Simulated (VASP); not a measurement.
# TiPd3 (Pm-3m) in VASP: relaxation of cell and atoms with r2SCAN

Aim: the relaxation of cell and atoms of TiPd3 with r2SCAN.

Everything below comes from runs of VASP 6.6.1. Logs are shortened: lines on timing, memory, paths and dates and some standing lists are left out, and cuts for length are marked.

### 1 The cell of the first run

It takes space group Pm-3m (No. 221, cubic). Conventional cell: a = 3.820 Å, b = 3.820 Å, c = 3.820 Å, α = 90.00°, β = 90.00°, γ = 90.00°. Within 3.6 Å of Ti (site symmetry m-3m) lie 12 Pd at 2.70 Å. Pd (site symmetry 4/mmm) has 4 Ti at 2.70 Å and 8 Pd at 2.70 Å within 3.6 Å.

### 2 Relaxation of cell and atoms, r2SCAN

Contents of POSCAR:

```
TiPd3
1.0
    3.8200000000      0.0000000000      0.0000000000
    0.0000000000      3.8200000000      0.0000000000
    0.0000000000      0.0000000000      3.8200000000
Ti Pd
1 3
Direct
    0.0000000000      0.0000000000      0.0000000000
    0.0000000000      0.5000000000      0.5000000000
    0.5000000000      0.0000000000      0.5000000000
    0.5000000000      0.5000000000      0.0000000000
```

Contents of INCAR.step1:

```
SYSTEM = TiPd3
PREC     = Accurate       ! precision mode
ENCUT    = 600            ! plane-wave cutoff, eV
ISMEAR   = -1             ! smearing method
SIGMA    = 0.1            ! smearing width, eV
LREAL    = .FALSE.        ! projectors in reciprocal space
LASPH    = .TRUE.         ! aspherical terms in the spheres
NELM     = 60             ! most SCF steps
GGA      = PE             ! functional
ALGO     = Normal         ! electronic algorithm
EDIFF    = 1E-4           ! SCF threshold, eV
LWAVE    = .TRUE.         ! write WAVECAR
LCHARG   = .FALSE.        ! write CHGCAR
```

Contents of INCAR.step2:

```
SYSTEM = TiPd3
PREC     = Accurate       ! precision mode
ENCUT    = 600            ! plane-wave cutoff, eV
EDIFF    = 1E-6           ! SCF threshold, eV
ISMEAR   = -1             ! smearing method
SIGMA    = 0.1            ! smearing width, eV
LREAL    = .FALSE.        ! projectors in reciprocal space
LASPH    = .TRUE.         ! aspherical terms in the spheres
NELM     = 60             ! most SCF steps
ALGO     = Normal         ! electronic algorithm
ISIF     = 3              ! what is computed and relaxed
LWAVE    = .FALSE.        ! write WAVECAR
LCHARG   = .FALSE.        ! write CHGCAR
METAGGA  = R2SCAN         ! meta-GGA
LMIXTAU  = .TRUE.       
IBRION   = 2              ! ionic algorithm
NSW      = 80             ! ionic steps
EDIFFG   = -0.01          ! ionic threshold
ISTART   = 1
```

Contents of KPOINTS:

```
Automatic mesh
0
G
  8 8 8
  0 0 0
```

Potentials or basis: VASP PAW PBE potentials, release 64 (Ti_sv, Pd).

Launch:

```
$ cat potpaw_PBE.64/Ti_sv/POTCAR potpaw_PBE.64/Pd/POTCAR > POTCAR
$ cp INCAR.step1 INCAR
$ mpirun -np 1 vasp_std > vasp.out
$ cp INCAR.step2 INCAR
$ mpirun -np 1 vasp_std > vasp.out
```

OUTCAR:

```text
SYSTEM = TiPd3
   PREC = Accurate
   ENCUT = 600
   EDIFF = 1E-6
   ISMEAR = -1
   LREAL = .FALSE.
   LASPH = .TRUE.
   NELM = 60
   ISIF = 3
   METAGGA = R2SCAN
   IBRION = 2
   NSW = 80
   EDIFFG = -0.01
   ISTART = 1

 ion  position               nearest neighbor table
   1  0.000  0.000  0.000-   2 2.70   3 2.70   4 2.70   2 2.70   3 2.70   2 2.70   4 2.70   2 2.70
                             3 2.70   4 2.70   3 2.70   4 2.70
   2  0.000  0.500  0.500-   1 2.70   3 2.70   4 2.70   1 2.70   4 2.70   1 2.70   3 2.70   1 2.70
                             3 2.70   4 2.70   4 2.70   3 2.70
   3  0.500  0.000  0.500-   1 2.70   2 2.70   4 2.70   1 2.70   4 2.70   2 2.70   4 2.70   4 2.70
                             1 2.70   2 2.70   1 2.70   2 2.70
   4  0.500  0.500  0.000-   1 2.70   2 2.70   3 2.70   2 2.70   3 2.70   1 2.70   3 2.70   3 2.70
                             1 2.70   2 2.70   2 2.70   1 2.70

  LATTYP: Found a simple cubic cell.
 ALAT       =     3.8200000000

  Lattice vectors:

 A1 = (   3.8200000000,   0.0000000000,   0.0000000000)
 A2 = (   0.0000000000,   3.8200000000,   0.0000000000)
 A3 = (   0.0000000000,   0.0000000000,   3.8200000000)

Analysis of symmetry for initial positions (statically):
=====================================================================
 Subroutine PRICEL returns:
 Original cell was already a primitive cell.

 Routine SETGRP: Setting up the symmetry group for a
 simple cubic supercell.

 Subroutine GETGRP returns: Found 48 space group operations
 (whereof 48 operations were pure point group operations)
 out of a pool of 48 trial point group operations.

The static configuration has the point symmetry O_h .

Analysis of symmetry for dynamics (positions and initial velocities):
=====================================================================
 Subroutine PRICEL returns:
 Original cell was already a primitive cell.

 Routine SETGRP: Setting up the symmetry group for a
 simple cubic supercell.

 Subroutine GETGRP returns: Found 48 space group operations
 (whereof 48 operations were pure point group operations)
 out of a pool of 48 trial point group operations.

The dynamic configuration has the point symmetry O_h .

 Subroutine INISYM returns: Found 48 space group operations
 (whereof 48 operations are pure point group operations),
 and found     1 'primitive' translations

----------------------------------------------------------------------------------------

                                     Primitive cell

  volume of cell :      55.7430

  direct lattice vectors                    reciprocal lattice vectors
     3.820000000  0.000000000  0.000000000     0.261780105  0.000000000  0.000000000
     0.000000000  3.820000000  0.000000000     0.000000000  0.261780105  0.000000000
     0.000000000  0.000000000  3.820000000     0.000000000  0.000000000  0.261780105

  length of vectors
     3.820000000  3.820000000  3.820000000     0.261780105  0.261780105  0.261780105

  position of ions in fractional coordinates (direct lattice)
     0.000000000  0.000000000  0.000000000
     0.000000000  0.500000000  0.500000000
     0.500000000  0.000000000  0.500000000
     0.500000000  0.500000000  0.000000000

  ion indices of the primitive-cell ions
   primitive index   ion index
                 1           1
                 2           2
                 3           3
                 4           4

----------------------------------------------------------------------------------------

 KPOINTS: Automatic mesh

Automatic generation of k-mesh.
 Grid dimensions read from file:
 generate k-points for:    8    8    8

 Generating k-lattice:

  Cartesian coordinates                     Fractional coordinates (reciprocal lattice)
     0.032722513  0.000000000  0.000000000     0.125000000  0.000000000  0.000000000
     0.000000000  0.032722513  0.000000000     0.000000000  0.125000000  0.000000000
     0.000000000  0.000000000  0.032722513     0.000000000  0.000000000  0.125000000

  Length of vectors
     0.032722513  0.032722513  0.032722513

  Shift w.r.t. Gamma in fractional coordinates (k-lattice)
     0.000000000  0.000000000  0.000000000

 Subroutine IBZKPT returns following result:
 ===========================================

 Found     35 irreducible k-points:

 Following reciprocal coordinates:
            Coordinates               Weight
  0.000000  0.000000  0.000000      1.000000
  0.125000  0.000000  0.000000      6.000000
  0.250000  0.000000  0.000000      6.000000
  0.375000  0.000000  0.000000      6.000000
  0.500000  0.000000  0.000000      3.000000
  0.125000  0.125000  0.000000     12.000000
[... 16 lines left out ...]
  0.375000  0.375000  0.125000     24.000000
  0.500000  0.375000  0.125000     24.000000
 [... further k-points ...]
   k-points           NKPTS =     35   k-points in BZ     NKDIM =     35   number of bands    NBANDS=     25
   number of dos      NEDOS =    301   number of ions     NIONS =      4
   total plane-waves  NPLWV =  32768
   dimension x,y,z NGX =    32 NGY =   32 NGZ =   32
   dimension x,y,z NGXF=    64 NGYF=   64 NGZF=   64
   ions per type =               1   3
   NGX,Y,Z   is equivalent  to a cutoff of  13.93, 13.93, 13.93 a.u.
   NGXF,Y,Z  is equivalent  to a cutoff of  27.85, 27.85, 27.85 a.u.
 SYSTEM =  TiPd3
   PREC   = accura    normal or accurate (medium, high low for compatibility)
   ISTART =      1    job   : 0-new  1-cont  2-samecut
   ICHARG =      0    charge: 1-file 2-atom 10-const
   ISPIN  =      1    spin polarized calculation?
   LNONCOLLINEAR =      F non collinear calculations
   LSORBIT =      F    spin-orbit coupling
   LASPH  =      T    aspherical Exc in radial PAW
   ENCUT  =  600.0 eV  44.10 Ry    6.64 a.u.   7.63  7.63  7.63*2*pi/ulx,y,z
   NELM   =     60;   NELMIN=  2; NELMDL=  0     # of ELM steps
   EDIFF  = 0.1E-05   stopping-criterion for ELM
   LREAL  =      F    real-space projection
   EDIFFG = -.1E-01   stopping-criterion for IOM
   NSW    =     80    number of steps for IOM
   IBRION =      2    ionic relax: 0-MD 1-quasi-New 2-CG
   NFREE  =      1    steps in history (QN), initial steepest desc. (CG)
   ISIF   =      3    stress and relaxation
   ISYM   =      2    0-nonsym 1-usesym 2-fastsym
   POTIM  = 0.5000    time-step for ionic-motion
   TEBEG  =    0.0;   TEEND  =   0.0 temperature during run
   PSTRESS=    0.0 pullay stress
   NELECT =      42.0000    total number of electrons
   NUPDOWN=      -1.0000    fix difference up-down
   EMIN   =  10.00;   EMAX   =-10.00  energy-range for DOS
   EFERMI =   0.00;   METHOD = LEGACY
   ISMEAR =    -1;   SIGMA  =   0.10  broadening in eV -4-tet -1-fermi 0-gaus
   EFERMI_NEDOS =   21; number of points for ismear=-14 and -15
   IALGO  =     38    algorithm
   IMIX   =      4    mixing-type and parameters
     AMIX     =   0.40;   BMIX     =  1.00
     AMIX_MAG =   1.60;   BMIX_MAG =  1.00
  volume/ion in A,a.u.               =      13.94        94.04
  Fermi-wavevector in a.u.,A,eV,Ry     =   1.489685  2.815097 30.193541  2.219163
  Thomas-Fermi vector in A             =   2.602563
   LORBIT       =      0    0 simple, 1 ext, 2 COOP (PROOUT), +10 PAW based schemes
   METAGGA = R2SCAN    functional components
   LHFCALC =     F    Hartree Fock is set to
   AEXX    =    0.0000 exact exchange contribution
   IVDW    =     0    specifies the selected vdW correction
   LEPSILON=     F    determine dielectric tensor
   LRPA    =     F    only Hartree local field effects (RPA)
 conjugate gradient relaxation of ions
 non-spin polarized calculation
  energy-cutoff  :      600.00
  volume of cell :       55.74
 maximum number of plane-waves:      1877
 NGX is ok and might be reduce to    32
   NGX = 15   NGY = 15   NGZ = 15

--------------------------------------- Ionic step        1  -------------------------------------------

 number of electron      41.9999987 magnetization

 Free energy of the ion-electron system (eV)
  ---------------------------------------------------
  ext. energy  EPLUGINS =         0.00000000
  ---------------------------------------------------
  free energy    TOTEN  =       -84.32567735 eV

  energy without entropy =      -84.28557570  energy(sigma->0) =      -84.30562653

------------------------ aborting loop because EDIFF is reached ----------------------------------------

  FORCE on cell =-STRESS in cart. coord.  units (eV):
  Direction    XX          YY          ZZ          XY          YZ          ZX
  --------------------------------------------------------------------------------------
  -------------------------------------------------------------------------------------
  Total        4.9323536      4.9323536      4.9323536      0.0000000     -0.0000000      0.0000000
  in kB      141.7668518    141.7668518    141.7668518      0.0000000     -0.0000000      0.0000000
  external PRESSURE =     141.7668518 kB  Pullay stress =       0.0000000 kB
[... 23 lines left out ...]
  energy  without entropy=      -84.2855757050  energy(sigma->0) =      -84.30562653

--------------------------------------- Ionic step        2  -------------------------------------------

 number of electron      41.9999989 magnetization

 E-fermi :   8.8694     XC(G=0): -13.2560

 val. band max:        8.7322717632   @ k =   0.2500   0.0000   0.0000
 cond. band min:       8.8740187801   @ k =   0.5000   0.0000   0.0000
 fundamental gap:      0.1417470170
 Fermi energy:         8.8694090984

 k-point     1 :       0.0000    0.0000    0.0000
  band No.  band energies     occupation
      1     -51.8282      2.00000
      2     -26.9664      2.00000
      3     -26.9664      2.00000
      4     -26.9664      2.00000
      5       1.5364      2.00000
      6       3.5269      2.00000
[... 736 lines left out ...]
  energy  without entropy=      -84.4272798353  energy(sigma->0) =      -84.44920529

--------------------------------------- Ionic step        4  -------------------------------------------

 number of electron      42.0000014 magnetization

 Free energy of the ion-electron system (eV)
  ---------------------------------------------------
  ext. energy  EPLUGINS =         0.00000000
  ---------------------------------------------------
  free energy    TOTEN  =       -84.47128861 eV

  energy without entropy =      -84.42755212  energy(sigma->0) =      -84.44942037

 E-fermi :  10.6123     XC(G=0): -14.0080

 val. band max:       10.5711174916   @ k =   0.5000   0.0000   0.0000
 cond. band min:      10.6745967467   @ k =   0.5000   0.5000   0.5000
 fundamental gap:      0.1034792551
 Fermi energy:        10.6123144463

 k-point     1 :       0.0000    0.0000    0.0000
  band No.  band energies     occupation
      1     -49.9784      2.00000
      2     -25.1418      2.00000
      3     -25.1418      2.00000
      4     -25.1418      2.00000
      5       2.4869      2.00000
      6       4.3015      2.00000
[... 694 lines left out ...]
  FREE ENERGIE OF THE ION-ELECTRON SYSTEM (eV)
  ---------------------------------------------------
  free  energy   TOTEN  =       -84.4712886134 eV

  energy  without entropy=      -84.4275521205  energy(sigma->0) =      -84.44942037

 reached required accuracy - stopping structural energy minimisation
```

Run time: 7.4 min. Hardware: 1 thread of Intel Xeon Platinum 8488C (Sapphire Rapids), shared host; peak memory 0.22 GiB.

Results:

* Free energy: -84.4713 eV
* Relaxed volume: 14.82 Å³/atom
* Relaxed cell: a = 3.899 Å, b = 3.899 Å, c = 3.899 Å, α = 90.00°, β = 90.00°, γ = 90.00°
* Space group after relaxing (to 0.1 Å): Pm-3m (No. 221)
* Energy gained by relaxing: 36.4 meV/atom
* Ionic steps: 4
* Pressure after relaxing: -0.1 GPa
* Band gap on the k mesh: zero (bands 21 and 22 overlap by 1.32 eV)

The path:
```csv
step,energy change (eV),largest force (eV/Å),pressure (GPa),volume (Å³)
1,0.0000,0.0000,14.18,55.74
2,0.2675,0.0000,-16.71,66.29
3,-0.1455,0.0000,-0.40,59.37
4,-0.1456,0.0000,-0.09,59.26
```

Final structure:
```
Ti Pd
1.0
     3.89880    0.00000    0.00000
     0.00000    3.89880    0.00000
     0.00000    0.00000    3.89880
Ti Pd
1 3
Direct
  0.00000 0.00000 0.00000
  0.00000 0.50000 0.50000
  0.50000 0.00000 0.50000
  0.50000 0.50000 0.00000
```

Levels at points of the mesh, in eV from the Fermi level:
| k point | band 18 | band 19 | band 20 | band 21 | band 22 | band 23 | band 24 | band 25 |
| --- | --- | --- | --- | --- | --- | --- | --- | --- |
| (0.00, 0.00, 0.00) | -0.60 | -0.60 | -0.60 | 1.28 | 1.28 | 1.84 | 1.84 | 1.84 |
| (0.50, 0.00, 0.00) | -2.47 | -2.45 | -1.65 | -0.60 | -0.04 | -0.04 | 0.70 | 0.80 |
| (0.50, 0.50, 0.00) | -2.90 | -2.43 | -2.22 | -2.04 | 0.31 | 0.31 | 0.69 | 1.51 |
| (0.50, 0.50, 0.50) | -0.99 | -0.99 | 0.06 | 0.06 | 0.06 | 0.42 | 1.01 | 1.01 |

Caveat: the PAW data sets were made with another functional, which shifts forces and pressure a little. Zero-point motion and thermal expansion aren't in these numbers.

The gap in the log of VASP goes by the Fermi energy; the results here count the filled bands.